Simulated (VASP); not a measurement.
# ScIr (Pm-3m) in VASP: single point with PBEsol

Aim: the single point of ScIr with PBEsol.

All numbers are computed with VASP 6.6.1; they aren't measurements. Logs are shortened: lines on timing, memory, paths and dates and some standing lists are left out, and cuts for length are marked.

## 1. Starting point

Symmetry: Pm-3m, No. 221, cubic system. The conventional cell has a = 3.206 Å, b = 3.206 Å, c = 3.206 Å, α = 90.00°, β = 90.00°, γ = 90.00°. Sc (site symmetry m-3m) is surrounded by 8 Ir at 2.78 Å. Ir (site symmetry m-3m) has 8 Sc at 2.78 Å as nearest neighbours.

## 2. Single point, PBEsol

INCAR reads:

```
ALGO = Normal
EDIFF = 1E-6
ENCUT = 520
GGA = PS
ISIF = 2
ISMEAR = 0
LASPH = True
LCHARG = False
LREAL = False
LWAVE = False
NBANDS = 17
NELM = 60
PREC = Accurate
SIGMA = 0.15
```

KPOINTS reads:

```
k-points
0
Gamma
  14 14 14
```

POSCAR reads:

```
ScIr
1.0
    3.2060000000      0.0000000000      0.0000000000
    0.0000000000      3.2060000000      0.0000000000
    0.0000000000      0.0000000000      3.2060000000
Sc Ir
1 1
Direct
    0.5000000000      0.5000000000      0.5000000000
    0.0000000000      0.0000000000      0.0000000000
```

Potentials or basis: VASP PAW PBE potentials, release 64 (Sc_sv, Ir).

The run is started by

```bash
> cat potpaw_PBE.64/Sc_sv/POTCAR potpaw_PBE.64/Ir/POTCAR > POTCAR
> mpirun -np 1 vasp_std > vasp.out
```

OUTCAR:

```text
EDIFF = 1E-6
   ENCUT = 520
   GGA = PS
   ISIF = 2
   ISMEAR = 0
   LASPH = True
   LREAL = False
   NELM = 60
   PREC = Accurate

 ion  position               nearest neighbor table
   1  0.500  0.500  0.500-   2 2.78   2 2.78   2 2.78   2 2.78   2 2.78   2 2.78   2 2.78   2 2.78

   2  0.000  0.000  0.000-   1 2.78   1 2.78   1 2.78   1 2.78   1 2.78   1 2.78   1 2.78   1 2.78

  LATTYP: Found a simple cubic cell.
 ALAT       =     3.2060000000

  Lattice vectors:

 A1 = (   3.2060000000,   0.0000000000,   0.0000000000)
 A2 = (   0.0000000000,   3.2060000000,   0.0000000000)
 A3 = (   0.0000000000,   0.0000000000,   3.2060000000)

Analysis of symmetry for initial positions (statically):
=====================================================================
 Subroutine PRICEL returns:
 Original cell was already a primitive cell.

 Routine SETGRP: Setting up the symmetry group for a
 simple cubic supercell.

 Subroutine GETGRP returns: Found 48 space group operations
 (whereof 48 operations were pure point group operations)
 out of a pool of 48 trial point group operations.

The static configuration has the point symmetry O_h .

Analysis of symmetry for dynamics (positions and initial velocities):
=====================================================================
 Subroutine PRICEL returns:
 Original cell was already a primitive cell.

 Routine SETGRP: Setting up the symmetry group for a
 simple cubic supercell.

 Subroutine GETGRP returns: Found 48 space group operations
 (whereof 48 operations were pure point group operations)
 out of a pool of 48 trial point group operations.

The dynamic configuration has the point symmetry O_h .

 Subroutine INISYM returns: Found 48 space group operations
 (whereof 48 operations are pure point group operations),
 and found     1 'primitive' translations

----------------------------------------------------------------------------------------

                                     Primitive cell

  volume of cell :      32.9527

  direct lattice vectors                    reciprocal lattice vectors
     3.206000000  0.000000000  0.000000000     0.311915159  0.000000000  0.000000000
     0.000000000  3.206000000  0.000000000     0.000000000  0.311915159  0.000000000
     0.000000000  0.000000000  3.206000000     0.000000000  0.000000000  0.311915159

  length of vectors
     3.206000000  3.206000000  3.206000000     0.311915159  0.311915159  0.311915159

  position of ions in fractional coordinates (direct lattice)
[... 79 lines left out ...]
   EDIFF  = 0.1E-05   stopping-criterion for ELM
   LREAL  =      F    real-space projection
   EDIFFG = 0.1E-04   stopping-criterion for IOM
   NSW    =      0    number of steps for IOM
   IBRION =     -1    ionic relax: 0-MD 1-quasi-New 2-CG
   NFREE  =      0    steps in history (QN), initial steepest desc. (CG)
   ISIF   =      2    stress and relaxation
   ISYM   =      2    0-nonsym 1-usesym 2-fastsym
   POTIM  = 0.5000    time-step for ionic-motion
   TEBEG  =    0.0;   TEEND  =   0.0 temperature during run
   PSTRESS=    0.0 pullay stress
   NELECT =      20.0000    total number of electrons
   NUPDOWN=      -1.0000    fix difference up-down
   EMIN   =  10.00;   EMAX   =-10.00  energy-range for DOS
   EFERMI =   0.00;   METHOD = LEGACY
   ISMEAR =     0;   SIGMA  =   0.15  broadening in eV -4-tet -1-fermi 0-gaus
   EFERMI_NEDOS =   21; number of points for ismear=-14 and -15
   IALGO  =     38    algorithm
   IMIX   =      4    mixing-type and parameters
     AMIX     =   0.40;   BMIX     =  1.00
     AMIX_MAG =   1.60;   BMIX_MAG =  1.00
  volume/ion in A,a.u.               =      16.48       111.19
  Fermi-wavevector in a.u.,A,eV,Ry     =   1.386079  2.619309 26.139716  1.921215
  Thomas-Fermi vector in A             =   2.510429
   LORBIT       =      0    0 simple, 1 ext, 2 COOP (PROOUT), +10 PAW based schemes
   GGA     = PS    functional components
   LHFCALC =     F    Hartree Fock is set to
   AEXX    =    0.0000 exact exchange contribution
   IVDW    =     0    specifies the selected vdW correction
   LEPSILON=     F    determine dielectric tensor
   LRPA    =     F    only Hartree local field effects (RPA)
 non-spin polarized calculation
 Gauss-broadening in eV      SIGMA  =   0.15
  energy-cutoff  :      520.00
  volume of cell :       32.95
 maximum number of plane-waves:       912
 NGX is ok and might be reduce to    24
   NGX = 11   NGY = 11   NGZ = 11

 number of electron      20.0000008 magnetization

 Free energy of the ion-electron system (eV)
  ---------------------------------------------------
  ext. energy  EPLUGINS =         0.00000000
  ---------------------------------------------------
  free energy    TOTEN  =       -18.44861320 eV

  energy without entropy =      -18.43960867  energy(sigma->0) =      -18.44411093

 E-fermi :   7.1762     XC(G=0): -12.4838

 val. band max:        7.1752796005   @ k =   0.5000   0.3571   0.0714
 cond. band min:       7.2115954721   @ k =   0.5000   0.4286   0.2857
 fundamental gap:      0.0363158716
 Fermi energy:         7.1761909531

 k-point     1 :       0.0000    0.0000    0.0000
  band No.  band energies     occupation
      1     -41.7681      2.00000
      2     -20.3946      2.00000
      3     -20.3946      2.00000
      4     -20.3946      2.00000
      5      -0.8266      2.00000
      6       2.2208      2.00000
[... 457 lines left out ...]
      4     -20.3731      2.00000
      5       1.6424      2.00000
      6       3.1122      2.00000
[... 9 lines left out ...]
     16      12.4758      0.00000
     17      17.0736      0.00000

 [... further k-points ...]

------------------------ aborting loop because EDIFF is reached ----------------------------------------

  FORCE on cell =-STRESS in cart. coord.  units (eV):
  Direction    XX          YY          ZZ          XY          YZ          ZX
  --------------------------------------------------------------------------------------
  -------------------------------------------------------------------------------------
  Total       -0.5070072     -0.5070072     -0.5070072      0.0000000      0.0000000     -0.0000000
  in kB      -24.6509793    -24.6509793    -24.6509793      0.0000000      0.0000000     -0.0000000
  external PRESSURE =     -24.6509793 kB  Pullay stress =       0.0000000 kB

 VOLUME and BASIS-vectors are now :
 -----------------------------------------------------------------------------
  energy-cutoff  :      520.00
  volume of cell :       32.95
      direct lattice vectors                 reciprocal lattice vectors
     3.206000000  0.000000000  0.000000000     0.311915159  0.000000000  0.000000000
     0.000000000  3.206000000  0.000000000     0.000000000  0.311915159  0.000000000
     0.000000000  0.000000000  3.206000000     0.000000000  0.000000000  0.311915159

 POSITION                                       TOTAL-FORCE (eV/Angst)
 -----------------------------------------------------------------------------------
      1.60300      1.60300      1.60300         0.000000      0.000000      0.000000
      0.00000      0.00000      0.00000         0.000000      0.000000      0.000000
 -----------------------------------------------------------------------------------
    total drift:                                0.000000      0.000000     -0.000000

  FREE ENERGIE OF THE ION-ELECTRON SYSTEM (eV)
  ---------------------------------------------------
  free  energy   TOTEN  =       -18.4486131964 eV

  energy  without entropy=      -18.4396086733  energy(sigma->0) =      -18.44411093
```

It took 28 s on 1 thread of AMD EPYC 9R45 (Zen 5), shared host; peak memory 0.17 GiB.

Results:

| Item | Value |
| --- | --- |
| Free energy | -18.4486 eV |
| Pressure | -2.5 GPa |
| Band gap on the k mesh | none (metal or under the smearing width) |

Caveat: the PAW data sets were made with another functional, which shifts forces and pressure a little. Spin-orbit coupling is left out, which matters for the levels of Ir.
